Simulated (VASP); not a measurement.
# SrSO4 (P1) in VASP: single point with PBEsol

Aim: the single point of SrSO4 with PBEsol.

Program: VASP 6.6.1. These are calculated values, not measurements. Logs are shortened: lines on timing, memory, paths and dates and some standing lists are left out, and cuts for length are marked.

## 1. The cell of the first run

The typed cell holds 6 atoms: a = 5.108 Å, b = 5.108 Å, c = 5.108 Å, α = 60.00°, β = 60.00°, γ = 60.00°.

## 2. Single point, PBEsol

File INCAR:

```
PREC = Accurate
ENCUT = 520
EDIFF = 1E-6
ISMEAR = 0
SIGMA = 0.01
LREAL = F
LASPH = T
NELM = 100
ALGO = Normal
ISIF = 2
LWAVE = F
LCHARG = F
GGA = PS
NBANDS = 29
```

File KPOINTS:

```
Automatic mesh
0
Gamma
  4 4 4
```

File POSCAR:

```
SrSO4
1.0
    0.0000000000      3.6115780000      3.6115780000
    3.6115780000      0.0000000000      3.6115780000
    3.6115780000      3.6115780000      0.0000000000
Sr S O
1 1 4
Direct
    0.6701237113      0.4263253561      0.5671665499
    0.1699853091     -0.0737340947      0.0674519617
    1.1240687745      0.9716386225      0.7786923733
    0.4589841958      0.6370400170      1.1127503992
    1.2158033441      0.2152808639      1.0216443838
    0.8810570006      0.8810570006      0.3568289983
```

Potentials or basis: VASP PAW PBE potentials, release 64 (Sr_sv, S, O).

Command:

```
$ cat potpaw_PBE.64/Sr_sv/POTCAR potpaw_PBE.64/S/POTCAR potpaw_PBE.64/O/POTCAR > POTCAR
$ mpirun -np 1 vasp_std > vasp.out
```

OUTCAR:

```text
PREC = Accurate
   ENCUT = 520
   EDIFF = 1E-6
   ISMEAR = 0
   LREAL = F
   LASPH = T
   NELM = 100
   ISIF = 2
   GGA = PS

 ion  position               nearest neighbor table
   1  0.670  0.426  0.567-   5 2.56   3 2.56   4 2.56   6 2.56   6 2.98   4 2.99   5 2.99   3 2.99
                             2 3.61   2 3.61   2 3.61   2 3.61   2 3.61   2 3.61
   2  0.170  0.926  0.067-   3 1.49   4 1.49   5 1.49   6 1.49   1 3.61   1 3.61   1 3.61   1 3.61
                             1 3.61   1 3.61
   3  0.124  0.972  0.779-   2 1.49   1 2.56   1 2.99
   4  0.459  0.637  0.113-   2 1.49   1 2.56   1 2.99
   5  0.216  0.215  0.022-   2 1.49   1 2.56   1 2.99
   6  0.881  0.881  0.357-   2 1.49   1 2.56   1 2.98

  LATTYP: Found a face centered cubic cell.
 ALAT       =     7.2231560000

  Lattice vectors:

 A1 = (   0.0000000000,   3.6115780000,   3.6115780000)
 A2 = (   3.6115780000,   0.0000000000,   3.6115780000)
 A3 = (   3.6115780000,   3.6115780000,   0.0000000000)

Analysis of symmetry for initial positions (statically):
=====================================================================
 Subroutine PRICEL returns:
 Original cell was already a primitive cell.

 Routine SETGRP: Setting up the symmetry group for a
 face centered cubic supercell.

 Subroutine GETGRP returns: Found  1 space group operations
 (whereof  1 operations were pure point group operations)
 out of a pool of 48 trial point group operations.

The static configuration has the point symmetry C_1 .

Analysis of symmetry for dynamics (positions and initial velocities):
=====================================================================
 Subroutine PRICEL returns:
 Original cell was already a primitive cell.

 Routine SETGRP: Setting up the symmetry group for a
 face centered cubic supercell.

 Subroutine GETGRP returns: Found  1 space group operations
 (whereof  1 operations were pure point group operations)
 out of a pool of 48 trial point group operations.

The dynamic configuration has the point symmetry C_1 .

 Subroutine INISYM returns: Found  1 space group operations
 (whereof  1 operations are pure point group operations),
 and found     1 'primitive' translations

----------------------------------------------------------------------------------------

                                     Primitive cell

  volume of cell :      94.2152

  direct lattice vectors                    reciprocal lattice vectors
     0.000000000  3.611578000  3.611578000    -0.138443639  0.138443639  0.138443639
     3.611578000  0.000000000  3.611578000     0.138443639 -0.138443639  0.138443639
     3.611578000  3.611578000  0.000000000     0.138443639  0.138443639 -0.138443639

  length of vectors
     5.107542589  5.107542589  5.107542589     0.239791416  0.239791416  0.239791416

  position of ions in fractional coordinates (direct lattice)
     0.670123711  0.426325356  0.567166550
     0.169985309  0.926265905  0.067451962
     0.124068775  0.971638623  0.778692373
     0.458984196  0.637040017  0.112750399
     0.215803344  0.215280864  0.021644384
     0.881057001  0.881057001  0.356828998

  ion indices of the primitive-cell ions
   primitive index   ion index
                 1           1
                 2           2
                 3           3
                 4           4
                 5           5
                 6           6

----------------------------------------------------------------------------------------

 KPOINTS: Automatic mesh

Automatic generation of k-mesh.
 Grid dimensions read from file:
 generate k-points for:    4    4    4

 Generating k-lattice:

  Cartesian coordinates                     Fractional coordinates (reciprocal lattice)
    -0.034610910  0.034610910  0.034610910     0.250000000  0.000000000  0.000000000
     0.034610910 -0.034610910  0.034610910     0.000000000  0.250000000  0.000000000
     0.034610910  0.034610910 -0.034610910     0.000000000  0.000000000  0.250000000

  Length of vectors
     0.059947854  0.059947854  0.059947854

  Shift w.r.t. Gamma in fractional coordinates (k-lattice)
     0.000000000  0.000000000  0.000000000

 Subroutine IBZKPT returns following result:
 ===========================================

 Found     36 irreducible k-points:

 Following reciprocal coordinates:
            Coordinates               Weight
  0.000000  0.000000  0.000000      1.000000
  0.250000  0.000000  0.000000      2.000000
  0.000000  0.250000  0.000000      2.000000
  0.000000  0.000000  0.250000      2.000000
  0.250000  0.250000  0.250000      2.000000
  0.500000  0.000000  0.000000      1.000000
[... 16 lines left out ...]
  0.250000  0.500000  0.500000      2.000000
  0.500000  0.000000  0.250000      2.000000
 [... further k-points ...]
   k-points           NKPTS =     36   k-points in BZ     NKDIM =     36   number of bands    NBANDS=     29
   number of dos      NEDOS =    301   number of ions     NIONS =      6
   total plane-waves  NPLWV =  64000
   dimension x,y,z NGX =    40 NGY =   40 NGZ =   40
   dimension x,y,z NGXF=    80 NGYF=   80 NGZF=   80
   ions per type =               1   1   4
   NGX,Y,Z   is equivalent  to a cutoff of  13.02, 13.02, 13.02 a.u.
   NGXF,Y,Z  is equivalent  to a cutoff of  26.04, 26.04, 26.04 a.u.
 SYSTEM =  unknown system
   PREC   = accura    normal or accurate (medium, high low for compatibility)
   ISTART =      0    job   : 0-new  1-cont  2-samecut
   ICHARG =      2    charge: 1-file 2-atom 10-const
   ISPIN  =      1    spin polarized calculation?
   LNONCOLLINEAR =      F non collinear calculations
   LSORBIT =      F    spin-orbit coupling
   LASPH  =      T    aspherical Exc in radial PAW
   ENCUT  =  520.0 eV  38.22 Ry    6.18 a.u.   9.50  9.50  9.50*2*pi/ulx,y,z
   NELM   =    100;   NELMIN=  2; NELMDL= -5     # of ELM steps
   EDIFF  = 0.1E-05   stopping-criterion for ELM
   LREAL  =      F    real-space projection
   EDIFFG = 0.1E-04   stopping-criterion for IOM
   NSW    =      0    number of steps for IOM
   IBRION =     -1    ionic relax: 0-MD 1-quasi-New 2-CG
   NFREE  =      0    steps in history (QN), initial steepest desc. (CG)
   ISIF   =      2    stress and relaxation
   ISYM   =      2    0-nonsym 1-usesym 2-fastsym
   POTIM  = 0.5000    time-step for ionic-motion
   TEBEG  =    0.0;   TEEND  =   0.0 temperature during run
   PSTRESS=    0.0 pullay stress
   NELECT =      40.0000    total number of electrons
   NUPDOWN=      -1.0000    fix difference up-down
   EMIN   =  10.00;   EMAX   =-10.00  energy-range for DOS
   EFERMI =   0.00;   METHOD = LEGACY
   ISMEAR =     0;   SIGMA  =   0.01  broadening in eV -4-tet -1-fermi 0-gaus
   EFERMI_NEDOS =   21; number of points for ismear=-14 and -15
   IALGO  =     38    algorithm
   IMIX   =      4    mixing-type and parameters
     AMIX     =   0.40;   BMIX     =  1.00
     AMIX_MAG =   1.60;   BMIX_MAG =  1.00
  volume/ion in A,a.u.               =      15.70       105.97
  Fermi-wavevector in a.u.,A,eV,Ry     =   1.230423  2.325163 20.598420  1.513941
  Thomas-Fermi vector in A             =   2.365272
   LORBIT       =      0    0 simple, 1 ext, 2 COOP (PROOUT), +10 PAW based schemes
   GGA     = PS    functional components
   LHFCALC =     F    Hartree Fock is set to
   AEXX    =    0.0000 exact exchange contribution
   IVDW    =     0    specifies the selected vdW correction
   LEPSILON=     F    determine dielectric tensor
   LRPA    =     F    only Hartree local field effects (RPA)
 non-spin polarized calculation
 Gauss-broadening in eV      SIGMA  =   0.01
  energy-cutoff  :      520.00
  volume of cell :       94.22
 maximum number of plane-waves:      2637
 NGX is ok and might be reduce to    40
   NGX = 19   NGY = 19   NGZ = 19

 number of electron      40.0000001 magnetization

 Free energy of the ion-electron system (eV)
  ---------------------------------------------------
  ext. energy  EPLUGINS =         0.00000000
  ---------------------------------------------------
  free energy    TOTEN  =       -40.55957096 eV

  energy without entropy =      -40.55957096  energy(sigma->0) =      -40.55957096

 E-fermi :   0.4770     XC(G=0):  -9.0805

 val. band max:        0.3207439135   @ k =   0.0000   0.5000   0.5000
 cond. band min:       5.4666910152   @ k =   0.0000   0.0000   0.0000
 fundamental gap:      5.1459471017
 Fermi energy:         0.4769758382

 k-point     1 :       0.0000    0.0000    0.0000
  band No.  band energies     occupation
      1     -32.3101      2.00000
      2     -22.3684      2.00000
      3     -18.0980      2.00000
      4     -18.0710      2.00000
      5     -18.0699      2.00000
      6     -14.3375      2.00000
[... 21 lines left out ...]
     28      10.0078      0.00000
     29      10.0097      0.00000

 k-point     2 :       0.2500    0.0000    0.0000
  band No.  band energies     occupation
      1     -32.3088      2.00000
      2     -22.3620      2.00000
      3     -18.1598      2.00000
      4     -18.0613      2.00000
      5     -18.0496      2.00000
      6     -14.3500      2.00000
[... 21 lines left out ...]
     28       9.9242      0.00000
     29      10.2828      0.00000

 k-point     3 :       0.0000    0.2500    0.0000
  band No.  band energies     occupation
      1     -32.3088      2.00000
      2     -22.3620      2.00000
      3     -18.1600      2.00000
      4     -18.0616      2.00000
      5     -18.0491      2.00000
      6     -14.3500      2.00000
[... 21 lines left out ...]
     28       9.9238      0.00000
     29      10.2834      0.00000

 k-point     4 :       0.0000    0.0000    0.2500
  band No.  band energies     occupation
      1     -32.3088      2.00000
      2     -22.3620      2.00000
      3     -18.1600      2.00000
      4     -18.0616      2.00000
      5     -18.0491      2.00000
      6     -14.3500      2.00000
[... 597 lines left out ...]
     28      10.1134      0.00000
     29      10.3778      0.00000

 k-point    23 :       0.2500    0.5000    0.5000
  band No.  band energies     occupation
      1     -32.3069      2.00000
      2     -22.3369      2.00000
      3     -18.2407      2.00000
      4     -18.0935      2.00000
      5     -18.0884      2.00000
      6     -14.3001      2.00000
[... 21 lines left out ...]
     28       9.5992      0.00000
     29      10.4885      0.00000

 k-point    24 :       0.5000    0.0000    0.2500
  band No.  band energies     occupation
      1     -32.3072      2.00000
      2     -22.3462      2.00000
      3     -18.1924      2.00000
      4     -18.1083      2.00000
      5     -18.0634      2.00000
      6     -14.3547      2.00000
[... 21 lines left out ...]
     28      10.1164      0.00000
     29      10.3265      0.00000

 [... further k-points ...]

------------------------ aborting loop because EDIFF is reached ----------------------------------------

  FORCE on cell =-STRESS in cart. coord.  units (eV):
  Direction    XX          YY          ZZ          XY          YZ          ZX
  --------------------------------------------------------------------------------------
  -------------------------------------------------------------------------------------
  Total       -4.3592015     -1.5360311     -1.5430190     -0.0001000      0.0021698     -0.0015914
  in kB      -74.1304327    -26.1209878    -26.2398205     -0.0017013      0.0368980     -0.0270633
  external PRESSURE =     -42.1637470 kB  Pullay stress =       0.0000000 kB

 VOLUME and BASIS-vectors are now :
 -----------------------------------------------------------------------------
  energy-cutoff  :      520.00
  volume of cell :       94.22
      direct lattice vectors                 reciprocal lattice vectors
     0.000000000  3.611578000  3.611578000    -0.138443639  0.138443639  0.138443639
     3.611578000  0.000000000  3.611578000     0.138443639 -0.138443639  0.138443639
     3.611578000  3.611578000  0.000000000     0.138443639  0.138443639 -0.138443639

 POSITION                                       TOTAL-FORCE (eV/Angst)
 -----------------------------------------------------------------------------------
      3.58807      4.46857      3.95991         0.000486      0.000298      0.000373
      3.58889      0.85752      3.95920         0.001681      0.000597      0.001250
      6.32146      3.26039      3.95723         0.047293      0.082875      0.000640
      2.70793      2.06486      3.95838         0.048170     -0.081737      0.001432
      0.85567      0.85756      1.55689        -0.048167      0.000735     -0.083674
      4.47072      4.47072      6.36401        -0.049463     -0.002768      0.079980
 -----------------------------------------------------------------------------------
    total drift:                                0.000054     -0.000005     -0.000144

  FREE ENERGIE OF THE ION-ELECTRON SYSTEM (eV)
  ---------------------------------------------------
  free  energy   TOTEN  =       -40.5595709581 eV

  energy  without entropy=      -40.5595709581  energy(sigma->0) =      -40.55957096
```

It took 3 min on 1 thread of AMD EPYC 7R13, shared host; peak memory 0.26 GiB.

What came out:

| Item | Value |
| --- | --- |
| Free energy | -40.5596 eV |
| Pressure | -4.2 GPa |
| Largest force | 0.097 eV/Å |
| Band gap on the k mesh | 5.15 eV (least direct gap 5.56 eV) |

Forces on the atoms (eV/Å):
```
Sr   0.000  0.000  0.000
S    0.002  0.001  0.001
O    0.047  0.083  0.001
O    0.048 -0.082  0.001
O   -0.048  0.001 -0.084
O   -0.049 -0.003  0.080
```

Stress tensor (GPa, compression positive):
```
-7.41  0.00  0.00
 0.00 -2.61  0.00
 0.00  0.00 -2.62
```

Caveat: the cell stands under tension; the PAW data sets were made with another functional, which shifts forces and pressure a little. A k mesh can miss the band edges.
